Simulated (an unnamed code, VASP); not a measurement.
# Cross-check of SnPHO3 between VASP and the unnamed code, part 2 of 2

Wanted: the spread between two codes on one cell, functional and k mesh. The cell is taken from a series of runs on this material, whose earlier steps may have relaxed, scaled, displaced or heated it; both programs get it as it stands.

VASP 6.6.1 and the unnamed code.

So far: The structure; VASP: G0W0 gap, PBEsol.

## Step 3: unnamed code: G0W0 gap, PBEsol

Level of this step: the unnamed code beside VASP: G0W0 on Kohn-Sham DFT, plane waves, PBEsol (unnamed code).

The unnamed code runs on its PAW soft_1 files.

The same cell, functional and mesh now go to the unnamed code, which takes its cutoff from its data sets.

File input.yaml:

```yaml
crystal:
  lattice:
    - [3.53785, -6.1734, 0.0]
    - [3.53785, 6.1734, 0.0]
    - [-2.4064519505, 0.0, 4.0161146174]
  atoms:
    - { symbol: Sn, position: [0.0346348397, 0.7576168482, 0.9413116492] }
    - { symbol: Sn, position: [0.7576168482, 0.0346348397, 0.4413116492] }
    - { symbol: H, position: [0.4125363365, 0.3019608886, 0.896928282] }
    - { symbol: H, position: [0.3019608886, 0.4125363365, 0.396928282] }
    - { symbol: P, position: [0.6386177545, 0.3656956079, 0.108934328] }
    - { symbol: P, position: [0.3656956079, 0.6386177545, 0.608934328] }
    - { symbol: O, position: [0.762687513, 0.6070401173, 0.4190579079] }
    - { symbol: O, position: [0.6070401173, 0.762687513, 0.9190579079] }
    - { symbol: O, position: [0.5656347291, 0.1431609431, 0.173991049] }
    - { symbol: O, position: [0.1431609431, 0.5656347291, 0.673991049] }
    - { symbol: O, position: [0.7922713772, 0.3988630448, 0.916646784] }
    - { symbol: O, position: [0.3988630448, 0.7922713772, 0.416646784] }
kpoints:
  mp_grid: { grid: [2, 2, 4] }
hamiltonian:
  xc: pbesol
  pseudopotentials: { kind: paw, paw: { folder: soft_1 }, xc_functional: pbe }
scf:
  occupations: { method: fixed }
gw:
  n_empty_bands: 398
  ecut_chi: 100
  qp_bands: [v4, c4]
  qp_kpoints: band_edges
  screening: { model: contour_deformation }
```

Run with:

```
$ dft run input.yaml --threads 2 --pin off --max-ram 92160MiB --backend cuda --events-out ev --progress --plain --runs-dir out --devices 1 --max-vram 13GiB
```

Numbers of over 12 decimals in the logs are rounded to 6 here.

The program printed:

```text
GPUs: using 1 of 1 available (devices: 1).
Engine: dft, x86_64-unknown-linux-gnu
Pseudopotentials: kind: paw
Pseudopotential: Sn, paw, valence charge 14, recommended cutoff 420 eV (normal), soft_1/Sn.paw
Pseudopotential: H, paw, valence charge 1, recommended cutoff 420 eV (normal), soft_1/H.paw
Pseudopotential: P, paw, valence charge 5, recommended cutoff 420 eV (normal), soft_1/P.paw
Pseudopotential: O, paw, valence charge 6, recommended cutoff 420 eV (normal), soft_1/O.paw
Functional definition: PBEsol
  exchange = pbesol_x
  correlation = pbesol_c
device memory: the entry about to start is reckoned to put 2.1 GiB on a device that reports 45.6 GiB free (of which the cap on the GPU budget leaves the run 13.0 GiB)
GPU FFT provider: cuFFT
GPU libraries: cuBLAS 13.8.2, cuFFT 12.4.0, cuSOLVER 12.3.4
Crystal: 12 atoms, lattice volume = 175.428 Å³
Basis set: ecut = 420 eV, 3423 PW (Γ)
Bands: 50, of which v1, the nominal top of the filled ones, is band 38 counted from 1 (37 counted from 0)
Symmetry: 2 space group operations
Space group: Cc (ITA 9), of the structure as read, at distance tolerance 5.6e-5 Å
k-points: 9 of 16 (time reversal used)
Non-local potential: Sn, projectors of the file, l = 0: 2, l = 1: 2, l = 2: 2, l = 3: 1
Non-local potential: H, projectors of the file, l = 0: 2, l = 1: 1
Non-local potential: P, projectors of the file, l = 0: 2, l = 1: 2, l = 2: 1
Non-local potential: O, projectors of the file, l = 0: 2, l = 1: 2, l = 2: 1
PAW form: soft (Blöchl's): semilocal exchange-correlation on the pseudo side does not see the compensation charge
PAW frozen core: Sn, regenerated for the run's functional, and the local potential with it (the file was generated under x = pbe(κ = 0.804, μ = 0.219515), c = pbe(β = 0.066725))
PAW frozen core: P, regenerated for the run's functional, and the local potential with it (the file was generated under x = pbe(κ = 0.804, μ = 0.219515), c = pbe(β = 0.066725))
PAW frozen core: O, regenerated for the run's functional, and the local potential with it (the file was generated under x = pbe(κ = 0.804, μ = 0.219515), c = pbe(β = 0.066725))
PAW one-centre angular grid: Sn, 590 points (default); XC on 64 Gauss nodes
PAW one-centre angular grid: H, 110 points (default); XC on 64 Gauss nodes
PAW one-centre angular grid: P, 110 points (default); XC on 64 Gauss nodes
PAW one-centre angular grid: O, 110 points (default); XC on 64 Gauss nodes
Initial density: superposition of atomic densities (chi_scale 0.1, normalization cell, long waves kept (reshape's long-wave potential 0.29 eV rms))
Initial wavefunctions: pseudopotential atomic-orbital guess
GPU buffer pool allocated for 73728 grid points (all kernels)
GPU transforms: local potential and band sums: pruned to the plane-wave sphere, on 48×48×32
Functional: x = pbesol(κ = 0.804, μ = 0.123457), c = pbesol(β = 0.046)
SCF iter   1: F=—  HF=-16781.929763 eV  |F-HF|=—  |Δ(HF+E_count)|=         —  Δρ=7.20e-2  dr2=8.22e0  ethr=3.10e-3  ⟨swp⟩=5.0  Hψ=1765  notcnv=0  defer=78
preconditioner: auto → Resta (q_TF=auto, 2.373 Å⁻¹)  ε∞=2.9  [insulator: Δε(μ)=3.759 eV  Ē_g=17.800 eV  n_scr=42 (ndim 8)  ℏωp=24.4 eV  f_vac=0.044  ε∞_Penn≈2.9]
SCF iter   2: F=—  HF=-16779.779658 eV  |F-HF|=—  |Δ(HF+E_count)|=    2.15e0  Δρ=3.44e-2  dr2=1.56e0  ethr=3.10e-3  ⟨swp⟩=3.0  Hψ=943  notcnv=0  defer=86
SCF iter   3: F=—  HF=-16779.408420 eV  |F-HF|=—  |Δ(HF+E_count)|=   3.71e-1  Δρ=1.35e-2  dr2=2.93e-1  ethr=2.05e-3  ⟨swp⟩=3.9  Hψ=845  notcnv=0  defer=90
SCF iter   4: F=—  HF=-16779.351213 eV  |F-HF|=—  |Δ(HF+E_count)|=   5.72e-2  Δρ=3.47e-3  dr2=1.78e-2  ethr=3.85e-4  ⟨swp⟩=2.3  Hψ=726  notcnv=0  defer=90
SCF iter   5: F=—  HF=-16779.355153 eV  |F-HF|=—  |Δ(HF+E_count)|=   3.94e-3  Δρ=1.30e-3  dr2=2.77e-3  ethr=2.34e-5  ⟨swp⟩=3.0  Hψ=649  notcnv=0  defer=90
SCF iter   6: F=—  HF=-16779.356291 eV  |F-HF|=—  |Δ(HF+E_count)|=   1.14e-3  Δρ=7.96e-4  dr2=1.02e-3  ethr=3.65e-6  ⟨swp⟩=2.8  Hψ=651  notcnv=0  defer=90
SCF iter   7: F=—  HF=-16779.356559 eV  |F-HF|=—  |Δ(HF+E_count)|=   2.68e-4  Δρ=1.76e-4  dr2=6.80e-5  ethr=1.34e-6  ⟨swp⟩=2.1  Hψ=620  notcnv=0  defer=90
SCF iter   8: F=—  HF=-16779.356674 eV  |F-HF|=—  |Δ(HF+E_count)|=   1.15e-4  Δρ=4.53e-5  dr2=4.99e-6  ethr=8.94e-8  ⟨swp⟩=2.0  Hψ=654  notcnv=0  defer=84
SCF iter   9: F=—  HF=-16779.356685 eV  |F-HF|=—  |Δ(HF+E_count)|=   1.10e-5  Δρ=2.89e-5  dr2=1.24e-6  ethr=6.57e-9  ⟨swp⟩=2.8  Hψ=675  notcnv=0  defer=87
SCF iter  10: F=—  HF=-16779.356685 eV  |F-HF|=—  |Δ(HF+E_count)|=   1.67e-7  Δρ=1.41e-5  dr2=2.93e-7  ethr=1.63e-9  ⟨swp⟩=2.8  Hψ=669  notcnv=0  defer=87
SCF iter  11: F=-16779.356685 eV  HF=-16779.356685 eV  |F-HF|=2.24e-9  |Δ(HF+E_count)|=   4.40e-8  Δρ=3.67e-6  dr2=2.26e-8  ethr=1.32e-10  ⟨swp⟩=14.9  Hψ=2327  notcnv=0
SCF 1 converged in 11 iterations: F = -16779.356685 eV  dr2 = 2.26e-8
[...]
E_nonlocal   = 671.778676
  E_hartree    = 2595.196381
  E_xc         = -837.949020
  E_vxc        = -852.582279  (∫ρ·V_xc dr)
  E_paw        = -10619.515817  (= ΣΔE_a)
  E_vpaw       = -920.814857  (= ΣTr[D̂ρ^β])
  E_aug_tail   = 0.003139  (compensation charges beyond the density's cutoff)
  E_ewald      = -4028.393175
  E_core_change = 0.873599  (= ΣΔE_core)
  E_smearing   = -0.000000  (= −TS)
  E_closure    = -0.000000  (closes the sum)
  Σ components = -16779.356685   (vs F -16779.356685, Δ=0.00e0)
--- Band table (eV; the first three rows and the last of 9) ---
  k-point 0: bands = [... 34 lower, 2.7133, 2.7756, 3.6259, 4.4321, 8.1229, 9.3658, 9.4458, 9.6406, ... 8 higher]
  k-point 1: bands = [... 34 lower, 2.6581, 3.0272, 3.4420, 4.1482, 8.1174, 8.7775, 9.4168, 10.0062, ... 8 higher]
  k-point 2: bands = [... 34 lower, 3.0459, 3.0459, 3.6071, 3.6071, 7.9444, 7.9444, 9.8522, 9.8522, ... 8 higher]
  k-point 8: bands = [... 34 lower, 3.0657, 3.0657, 3.6513, 3.6513, 8.0031, 8.0031, 9.3479, 9.3479, ... 8 higher]
--- G₀W₀: contour deformation, 6 samples at zero and on the imaginary axis and 1 off it, 16 q-points, 398 empty bands' worth ---
  eigenvalues of the whole cell's RPA ε∞ on this k-mesh (on a slab, of 1 + 4πα/V) = 3.3630, 3.4980, 3.5432; static W/v taken at q = 0 is 0.287588
  gw.qp_kpoints: band_edges: 8 of 9 stored k-points solved, in 1 pass; an edge of the gap read off the rows below is read off those points alone
    valence top: of the k-points left out ik 7 came nearest to being solved in a further pass, in band 38 (counted from 1, as in the quasiparticle table): it holds the edge there only if its correction is more favourable than any solved in that band by at least 0.726 eV; those differ by 0.180 eV
    conduction bottom: of the k-points left out ik 7 came nearest to being solved in a further pass, in band 39 (counted from 1, as in the quasiparticle table): it holds the edge there only if its correction is more favourable than any solved in that band by at least 0.488 eV; those differ by 0.173 eV
    ik  band        ε_KS         Σx   Σc(E_QP)       V_xc       Z   E_QP_lin       E_QP  E_QP is
     0    35      2.7133   -24.2142     4.2449   -18.8984  0.7598     1.6233     1.6425  root
     0    36      2.7756   -25.4328     4.7502   -19.6977  0.7496     1.7734     1.7907  root
     0    37      3.6259   -21.8275     3.0098   -17.8005  0.7771     2.5943     2.6087  root
     0    38      4.4321   -20.4773     2.0335   -17.5927  0.7890     3.5728     3.5809  root
     0    39      8.1229    -7.7013    -3.5618   -12.1202  0.8194     8.9882     8.9800  root
     0    40      9.3658    -9.4753    -3.6659   -14.1876  0.8038    10.4266    10.4121  root
     0    41      9.4458    -7.0236    -3.8865   -11.8374  0.8130    10.3848    10.3730  root
     0    42      9.6406    -8.6780    -3.7830   -13.4967  0.8032    10.6914    10.6761  root
     1    35      2.6581   -24.5224     4.3943   -19.0779  0.7557     1.5886     1.6080  root
     1    36      3.0272   -24.9556     4.4507   -19.5434  0.7546     2.0501     2.0657  root
     1    37      3.4420   -21.6174     3.0215   -17.5861  0.7757     2.4177     2.4323  root
     1    38      4.1482   -20.5728     2.2269   -17.4538  0.7864     3.2467     3.2562  root
     1    39      8.1174    -8.0708    -3.5702   -12.5176  0.8170     9.0027     8.9940  root
     1    40      8.7775    -7.6344    -3.5123   -11.9956  0.8105     9.6356     9.6265  root
     1    41      9.4168    -8.5610    -3.7821   -13.3737  0.8082    10.4616    10.4474  root
     1    42     10.0062    -8.8951    -3.7943   -13.7665  0.8061    11.0993    11.0833  root
     2    35      3.0459   -24.8356     4.3010   -19.5758  0.7562     2.0718     2.0871  root
     2    36      3.0459   -24.8356     4.3010   -19.5758  0.7562     2.0718     2.0871  root
     2    37      3.6071   -21.1591     2.7156   -17.4909  0.7790     2.6422     2.6545  root
     2    38      3.6071   -21.1591     2.7156   -17.4909  0.7790     2.6422     2.6545  root
     2    39      7.9444    -7.7199    -3.3624   -11.8753  0.8174     8.7443     8.7374  root
     2    40      7.9444    -7.7199    -3.3624   -11.8753  0.8174     8.7443     8.7374  root
     2    41      9.8522    -8.6244    -3.8094   -13.4889  0.8066    10.9224    10.9072  root
     2    42      9.8522    -8.6244    -3.8094   -13.4889  0.8066    10.9224    10.9072  root
[...]
8    35      3.0657   -24.8612     4.3911   -19.4746  0.7563     2.0537     2.0703  root
     8    36      3.0657   -24.8612     4.3911   -19.4746  0.7563     2.0537     2.0703  root
     8    37      3.6513   -20.8798     2.5216   -17.4174  0.7813     2.6988     2.7105  root
     8    38      3.6513   -20.8798     2.5216   -17.4174  0.7813     2.6988     2.7105  root
     8    39      8.0031    -7.5766    -3.3513   -11.7053  0.8187     8.7871     8.7805  root
     8    40      8.0031    -7.5766    -3.3513   -11.7053  0.8187     8.7871     8.7805  root
     8    41      9.3479    -8.3630    -3.7623   -13.1327  0.8094    10.3688    10.3553  root
     8    42      9.3479    -8.3630    -3.7623   -13.1327  0.8094    10.3688    10.3553  root
```

Elapsed: 18 s, on 1 × NVIDIA H100 80GB HBM3 (shared by up to 6 runs) with 2 threads of AMD EPYC 7R13 (Zen 3), shared host; peak memory 1.5 GiB.

The column dr2 measures how far the density is from self-consistency, as an energy; F and HF (Harris–Foulkes) agree once it is small.

## Step 4: Side by side

Known differences besides the potentials themselves: fixed occupations in the unnamed code, narrow Gaussian smearing in VASP; the cutoff is 420 eV in the unnamed code and 440 eV in VASP; the unnamed code makes its cores anew for this functional, VASP keeps those of its PBE data sets; VASP leaves aspherical gradient terms in its spheres out (LASPH is not set), the unnamed code keeps them; the unnamed code integrates over frequency by contour deformation, VASP on a grid of NOMEGA points; the unnamed code's G0W0 levels solve the quasiparticle equation, VASP's are linearised. Total energies have different zeros and are not compared.

Both answers:

| quantity | unnamed code | VASP | difference |
| --- | --- | --- | --- |
| G0W0 gap on the mesh (eV) | 5.16 | 5.17 | -0.01 |
| Kohn-Sham gap under it (eV) | 3.51 | 3.51 | 0.00 |

## Step 5: What came out

```yaml
difference_in_g0w0_gap_on_the_mesh_g0w0_gap_pbesol: -0.011 eV
```

What this shows: The difference in G0W0 gap on the mesh is -0.011 eV (G0W0 gap, PBEsol). Such differences can come from data sets, numerical settings and the points named under the comparisons, not from the functional's error against experiment.

[Lines on the potential files, build, host, timing and source positions are cut from VASP's logs without a mark.]

[Logs are printed without paths, hosts, clocks, repeated set-up lines and the standing remarks that a program may print on its own settings, such as how far it seeks lower states.]

[Hosts, paths, dates, database ids (printed as entryN), source tags and the programs' standing remarks are cut or masked in the printed files.]

[VASP runs that did not converge can be left out without a line of their own.]
